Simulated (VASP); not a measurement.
Input of a VASP 6.6.1 run:

The input INCAR:

```
PREC = Accurate
ENCUT = 520
EDIFF = 1E-6
ISMEAR = -1
SIGMA = 0.05
LREAL = F
LASPH = T
NELM = 150
ALGO = Fast
ISIF = 2
LWAVE = F
LCHARG = F
MAGMOM = 0 0 0 0 0 0
LORBIT = 11
LSORBIT = T
GGA_COMPAT = F
LORBMOM = T
LMAXMIX = 4
GGA = PE
NBANDS = 39
```

KPOINTS

```
Automatic mesh
0
Gamma
  11 11 10
```

The input POSCAR:

```
NbRu
1.0
    3.0000000000      0.0000000000      0.0000000000
    0.0000000000      3.0000000000      0.0000000000
    0.0000000000      0.0000000000      3.3800000000
Nb Ru
1 1
Direct
    0.0000000000      0.0000000000      0.0000000000
    0.5000000000      0.5000000000      0.5000000000
```

Potentials or basis: VASP PAW PBE potentials, release 64 (Nb_sv, Ru_pv).

Run with:

```sh
$ cat potpaw_PBE.64/Nb_sv/POTCAR potpaw_PBE.64/Ru_pv/POTCAR > POTCAR
$ mpirun -np 1 vasp_ncl > vasp.out
```

**Question.** Estimate the pressure.

**Answer.** 12.8 GPa.

**Question.** Predict the net moment.

**Answer.** 0.00 μB per cell.

Moments on the atoms (μB; x, y, z):
```
Nb  0.00 0.00 0.00
Ru  0.00 0.00 0.00
```

Timing: the PBE single point with spin-orbit coupling behind this (2 atoms in its input) took 8.2 min on one MPI rank of Intel Xeon Platinum 8559C (Emerald Rapids). The host was shared with other jobs.
